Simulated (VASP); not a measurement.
# CdS (C2/c) in VASP: single point with LDA

Aim: the single point of CdS with LDA.

All numbers are computed with VASP 6.6.1; they aren't measurements. Logs are shortened: lines on timing, memory, paths and dates and some standing lists are left out, and cuts for length are marked.

## (1) The cell of the first run

It takes space group C2/c (No. 15, monoclinic). Conventional cell: a = 6.540 Å, b = 3.776 Å, c = 6.540 Å, α = 90.00°, β = 109.47°, γ = 90.00°. Cd (site symmetry -1) has 6 S at 2.64 to 2.70 Å within 3.5 Å. S (site symmetry 2) has 6 Cd at 2.64 to 2.70 Å within 3.5 Å.

## (2) Single point, LDA

Input file INCAR:

```
SYSTEM = CdS
PREC = Accurate
ENCUT = 520
EDIFF = 1E-6
ISMEAR = 1
SIGMA = 0.2
LREAL = .False.
LASPH = .True.
NELM = 60
ALGO = Normal
ISIF = 2
LWAVE = .False.
LCHARG = .False.
NBANDS = 26
KPAR = 4
```

Input file KPOINTS:

```
regular mesh
0
Gamma
  15 15 15
  0 0 0
```

Input file POSCAR:

```
CdS
1.0
    0.0000000000      2.6698506594      2.6698506594
   -2.6698506594      2.6698506594      0.0000000000
   -2.6698506594     -2.6698506594      5.3397013187
Cd S
2 2
Direct
    0.0000000000      1.0000000000      1.0000000000
    0.0000000000      0.5000000000      0.5000000000
    0.4894060474      0.2605939526      0.7500000000
    0.5105939526      0.7394060474      0.2500000000
```

Potentials or basis: VASP PAW LDA potentials, release 64 (Cd, S).

On the command line:

```bash
cat potpaw_LDA.64/Cd/POTCAR potpaw_LDA.64/S/POTCAR > POTCAR
mpirun -np 4 vasp_std > vasp.out
```

OUTCAR:

```text
SYSTEM = CdS
   PREC = Accurate
   ENCUT = 520
   EDIFF = 1E-6
   ISMEAR = 1
   LREAL = .False.
   LASPH = .True.
   NELM = 60
   ISIF = 2

 ion  position               nearest neighbor table
   1  0.000  0.000  0.000-   4 2.64   3 2.64   4 2.67   3 2.67   4 2.70   3 2.70   2 3.78   2 3.78
                             2 3.78   2 3.78   2 3.78   2 3.78
   2  0.000  0.500  0.500-   3 2.64   4 2.64   4 2.67   3 2.67   3 2.70   4 2.70   1 3.78   1 3.78
                             1 3.78   1 3.78   1 3.78   1 3.78
   3  0.489  0.261  0.750-   2 2.64   1 2.64   1 2.67   2 2.67   1 2.70   2 2.70
   4  0.511  0.739  0.250-   2 2.64   1 2.64   1 2.67   2 2.67   1 2.70   2 2.70

  LATTYP: Found a trigonal (rhomboedric) cell.
 ALAT       =     6.5397718049
 COS(alpha) =     0.8333333333

  Lattice vectors:

 A1 = (  -5.3397013188,  -2.6698506594,   2.6698506593)
 A2 = (  -2.6698506594,  -5.3397013188,   2.6698506593)
 A3 = (  -2.6698506594,  -2.6698506594,   5.3397013187)

Analysis of symmetry for initial positions (statically):
=====================================================================
 Subroutine PRICEL returns:
 Original cell was already a primitive cell.

 Routine SETGRP: Setting up the symmetry group for a
 trigonal (rhombohedral) supercell.

 Subroutine GETGRP returns: Found  4 space group operations
 (whereof  2 operations were pure point group operations)
 out of a pool of 12 trial point group operations.

The static configuration has the point symmetry S_2 .
 The point group associated with its full space group is C_2h.

Analysis of symmetry for dynamics (positions and initial velocities):
=====================================================================
 Subroutine PRICEL returns:
 Original cell was already a primitive cell.

 Routine SETGRP: Setting up the symmetry group for a
 trigonal (rhombohedral) supercell.

 Subroutine GETGRP returns: Found  4 space group operations
 (whereof  2 operations were pure point group operations)
 out of a pool of 12 trial point group operations.

The dynamic configuration has the point symmetry S_2 .
 The point group associated with its full space group is C_2h.

 Subroutine INISYM returns: Found  4 space group operations
 (whereof  2 operations are pure point group operations),
 and found     1 'primitive' translations

----------------------------------------------------------------------------------------

                                     Primitive cell

  volume of cell :      76.1239

  direct lattice vectors                    reciprocal lattice vectors
     0.000000000  2.669850659  2.669850659     0.187276392  0.187276392  0.187276392
    -2.669850659  2.669850659  0.000000000    -0.280914589  0.093638196 -0.093638196
    -2.669850659 -2.669850659  5.339701319    -0.093638196 -0.093638196  0.093638196

  length of vectors
     3.775739012  3.775739012  6.539771805     0.324372227  0.310562763  0.162186113

  position of ions in fractional coordinates (direct lattice)
     0.000000000  0.000000000  0.000000000
     0.000000000  0.500000000  0.500000000
     0.489406047  0.260593953  0.750000000
     0.510593953  0.739406047  0.250000000

  ion indices of the primitive-cell ions
   primitive index   ion index
                 1           1
                 2           2
                 3           3
                 4           4

----------------------------------------------------------------------------------------

 KPOINTS: regular mesh

Automatic generation of k-mesh.
 Grid dimensions read from file:
 generate k-points for:   15   15   15

 Generating k-lattice:

  Cartesian coordinates                     Fractional coordinates (reciprocal lattice)
     0.012485093  0.012485093  0.012485093     0.066666667  0.000000000  0.000000000
    -0.018727639  0.006242546 -0.006242546     0.000000000  0.066666667 -0.000000000
    -0.006242546 -0.006242546  0.006242546     0.000000000  0.000000000  0.066666667

  Length of vectors
     0.021624815  0.020704184  0.010812408

  Shift w.r.t. Gamma in fractional coordinates (k-lattice)
     0.000000000  0.000000000  0.000000000

 Subroutine IBZKPT returns following result:
 ===========================================

 Found    904 irreducible k-points:

 Following reciprocal coordinates:
            Coordinates               Weight
  0.000000  0.000000  0.000000      1.000000
  0.066667  0.000000  0.000000      4.000000
  0.066667  0.066667  0.066667      2.000000
  0.133333  0.000000 -0.000000      4.000000
  0.133333  0.133333  0.133333      2.000000
  0.200000  0.000000 -0.000000      4.000000
[... 16 lines left out ...]
 -0.066667  0.133333 -0.200000      4.000000
  0.266667  0.066667  0.000000      4.000000
 [... further k-points ...]
   k-points           NKPTS =    904   k-points in BZ     NKDIM =    904   number of bands    NBANDS=     26
   number of dos      NEDOS =    301   number of ions     NIONS =      4
   total plane-waves  NPLWV =  39200
   dimension x,y,z NGX =    28 NGY =   28 NGZ =   50
   dimension x,y,z NGXF=    56 NGYF=   56 NGZF=  100
   ions per type =               2   2
   NGX,Y,Z   is equivalent  to a cutoff of  12.33, 12.33, 12.71 a.u.
   NGXF,Y,Z  is equivalent  to a cutoff of  24.66, 24.66, 25.42 a.u.
 SYSTEM =  CdS
   PREC   = accura    normal or accurate (medium, high low for compatibility)
   ISTART =      0    job   : 0-new  1-cont  2-samecut
   ICHARG =      2    charge: 1-file 2-atom 10-const
   ISPIN  =      1    spin polarized calculation?
   LNONCOLLINEAR =      F non collinear calculations
   LSORBIT =      F    spin-orbit coupling
   LASPH  =      T    aspherical Exc in radial PAW
   ENCUT  =  520.0 eV  38.22 Ry    6.18 a.u.   7.02  7.02 12.16*2*pi/ulx,y,z
   NELM   =     60;   NELMIN=  2; NELMDL= -5     # of ELM steps
   EDIFF  = 0.1E-05   stopping-criterion for ELM
   LREAL  =      F    real-space projection
   EDIFFG = 0.1E-04   stopping-criterion for IOM
   NSW    =      0    number of steps for IOM
   IBRION =     -1    ionic relax: 0-MD 1-quasi-New 2-CG
   NFREE  =      0    steps in history (QN), initial steepest desc. (CG)
   ISIF   =      2    stress and relaxation
   ISYM   =      2    0-nonsym 1-usesym 2-fastsym
   POTIM  = 0.5000    time-step for ionic-motion
   TEBEG  =    0.0;   TEEND  =   0.0 temperature during run
   PSTRESS=    0.0 pullay stress
   NELECT =      36.0000    total number of electrons
   NUPDOWN=      -1.0000    fix difference up-down
   EMIN   =  10.00;   EMAX   =-10.00  energy-range for DOS
   EFERMI =   0.00;   METHOD = LEGACY
   ISMEAR =     1;   SIGMA  =   0.20  broadening in eV -4-tet -1-fermi 0-gaus
   EFERMI_NEDOS =   21; number of points for ismear=-14 and -15
   IALGO  =     38    algorithm
   IMIX   =      4    mixing-type and parameters
     AMIX     =   0.40;   BMIX     =  1.00
     AMIX_MAG =   1.60;   BMIX_MAG =  1.00
  volume/ion in A,a.u.               =      19.03       128.43
  Fermi-wavevector in a.u.,A,eV,Ry     =   1.275465  2.410280 22.134122  1.626812
  Thomas-Fermi vector in A             =   2.408176
   LORBIT       =      0    0 simple, 1 ext, 2 COOP (PROOUT), +10 PAW based schemes
   GGA     = CA    functional components
   LHFCALC =     F    Hartree Fock is set to
   AEXX    =    0.0000 exact exchange contribution
   IVDW    =     0    specifies the selected vdW correction
   LEPSILON=     F    determine dielectric tensor
   LRPA    =     F    only Hartree local field effects (RPA)
 non-spin polarized calculation
 Methfessel and Paxton  Order N= 1 SIGMA  =   0.20
  energy-cutoff  :      520.00
  volume of cell :       76.12
 maximum number of plane-waves:      2068
   NGX = 13   NGY = 13   NGZ = 25

 number of electron      36.0000007 magnetization

 Free energy of the ion-electron system (eV)
  ---------------------------------------------------
  ext. energy  EPLUGINS =         0.00000000
  ---------------------------------------------------
  free energy    TOTEN  =       -14.52968114 eV

  energy without entropy =      -14.53441179  energy(sigma->0) =      -14.53125803

 E-fermi :   3.6139     XC(G=0): -11.1092

 val. band max:        3.5321094869   @ k =   0.0000   0.0000   0.0000
 cond. band min:       3.6835230102   @ k =  -0.4667  -0.4667   0.4667
 fundamental gap:      0.1514135232
 Fermi energy:         3.6139113905

 k-point     1 :       0.0000    0.0000    0.0000
  band No.  band energies     occupation
      1      -9.8204      2.00000
      2      -8.4448      2.00000
      3      -4.7276      2.00000
      4      -4.7121      2.00000
      5      -4.7118      2.00000
      6      -4.3296      2.00000
[... 18 lines left out ...]
     25      12.7040      0.00000
     26      12.7197      0.00000

 k-point     2 :       0.0667    0.0000    0.0000
  band No.  band energies     occupation
      1      -9.7755      2.00000
      2      -8.4617      2.00000
      3      -4.6997      2.00000
      4      -4.6923      2.00000
      5      -4.6722      2.00000
      6      -4.3465      2.00000
[... 18 lines left out ...]
     25      12.6681      0.00000
     26      12.6764      0.00000

 k-point     3 :       0.0667    0.0667    0.0667
  band No.  band energies     occupation
      1      -9.7754      2.00000
      2      -8.4618      2.00000
      3      -4.6988      2.00000
      4      -4.6921      2.00000
      5      -4.6729      2.00000
      6      -4.3467      2.00000
[... 18 lines left out ...]
     25      12.6663      0.00000
     26      12.6914      0.00000

 k-point     4 :       0.1333    0.0000   -0.0000
  band No.  band energies     occupation
      1      -9.6437      2.00000
      2      -8.5074      2.00000
      3      -4.6358      2.00000
      4      -4.6249      2.00000
      5      -4.5666      2.00000
      6      -4.3954      2.00000
[... 18 lines left out ...]
     25      12.3101      0.00000
     26      12.3242      0.00000
[... 496 lines left out ...]
      1      -9.5225      2.00000
      2      -8.5367      2.00000
      3      -4.6215      2.00000
      4      -4.5510      2.00000
      5      -4.4782      2.00000
      6      -4.4640      2.00000
[... 18 lines left out ...]
     25      11.7888      0.00000
     26      11.9648      0.00000

 k-point    23 :      -0.0667    0.1333   -0.2000
  band No.  band energies     occupation
      1      -9.5229      2.00000
      2      -8.5360      2.00000
      3      -4.6210      2.00000
      4      -4.5566      2.00000
      5      -4.4781      2.00000
      6      -4.4606      2.00000
[... 18 lines left out ...]
     25      11.7606      0.00000
     26      11.9635      0.00000

 k-point    24 :       0.2667    0.0667    0.0000
  band No.  band energies     occupation
      1      -9.2884      2.00000
      2      -8.5964      2.00000
      3      -4.5449      2.00000
      4      -4.5359      2.00000
      5      -4.4793      2.00000
      6      -4.4601      2.00000
[... 18 lines left out ...]
     25      11.2069      0.00000
     26      11.8326      0.00000

 [... further k-points ...]

------------------------ aborting loop because EDIFF is reached ----------------------------------------

  FORCE on cell =-STRESS in cart. coord.  units (eV):
  Direction    XX          YY          ZZ          XY          YZ          ZX
  --------------------------------------------------------------------------------------
  -------------------------------------------------------------------------------------
  Total        0.3551719      0.3693262      0.3551719      0.0034539     -0.0034539      0.0138426
  in kB        7.4752947      7.7731989      7.4752947      0.0726933     -0.0726932      0.2913453
  external PRESSURE =       7.5745961 kB  Pullay stress =       0.0000000 kB

 VOLUME and BASIS-vectors are now :
 -----------------------------------------------------------------------------
  energy-cutoff  :      520.00
  volume of cell :       76.12
      direct lattice vectors                 reciprocal lattice vectors
     0.000000000  2.669850659  2.669850659     0.187276392  0.187276392  0.187276392
    -2.669850659  2.669850659  0.000000000    -0.280914589  0.093638196 -0.093638196
    -2.669850659 -2.669850659  5.339701319    -0.093638196 -0.093638196  0.093638196

 POSITION                                       TOTAL-FORCE (eV/Angst)
 -----------------------------------------------------------------------------------
      0.00000      0.00000      0.00000        -0.000000      0.000000     -0.000000
     -2.66985      0.00000      2.66985         0.000000      0.000000      0.000000
     -2.69813      0.00000      5.31142        -0.001208      0.000000     -0.001208
     -2.64157      2.66985      2.69813         0.001208     -0.000000      0.001208
 -----------------------------------------------------------------------------------
    total drift:                               -0.000000      0.000000     -0.000000

  FREE ENERGIE OF THE ION-ELECTRON SYSTEM (eV)
  ---------------------------------------------------
  free  energy   TOTEN  =       -14.5296811447 eV

  energy  without entropy=      -14.5344117882  energy(sigma->0) =      -14.53125803
```

Run time: 5.6 min. Hardware: 4 MPI ranks of Intel Xeon Platinum 8259CL at 2.50GHz (Skylake/Cascade Lake), shared host; peak memory 1.3 GiB.

What came out:

- Free energy: -14.5297 eV
- Pressure: 0.8 GPa
- Band gap on the k mesh: 0.15 eV

Levels at points of the mesh, in eV from the valence-band top:
| k point | band 14 | band 15 | band 16 | band 17 | band 18 | band 19 | band 20 | band 21 | band 22 | band 23 |
| --- | --- | --- | --- | --- | --- | --- | --- | --- | --- | --- |
| (0.00, 0.00, 0.00) | -0.94 | -0.94 | -0.93 | 0.00 | 0.00 | 1.03 | 3.24 | 5.66 | 5.66 | 7.23 |

Caveat: semilocal functionals underestimate gaps, and a narrow one can read as zero.
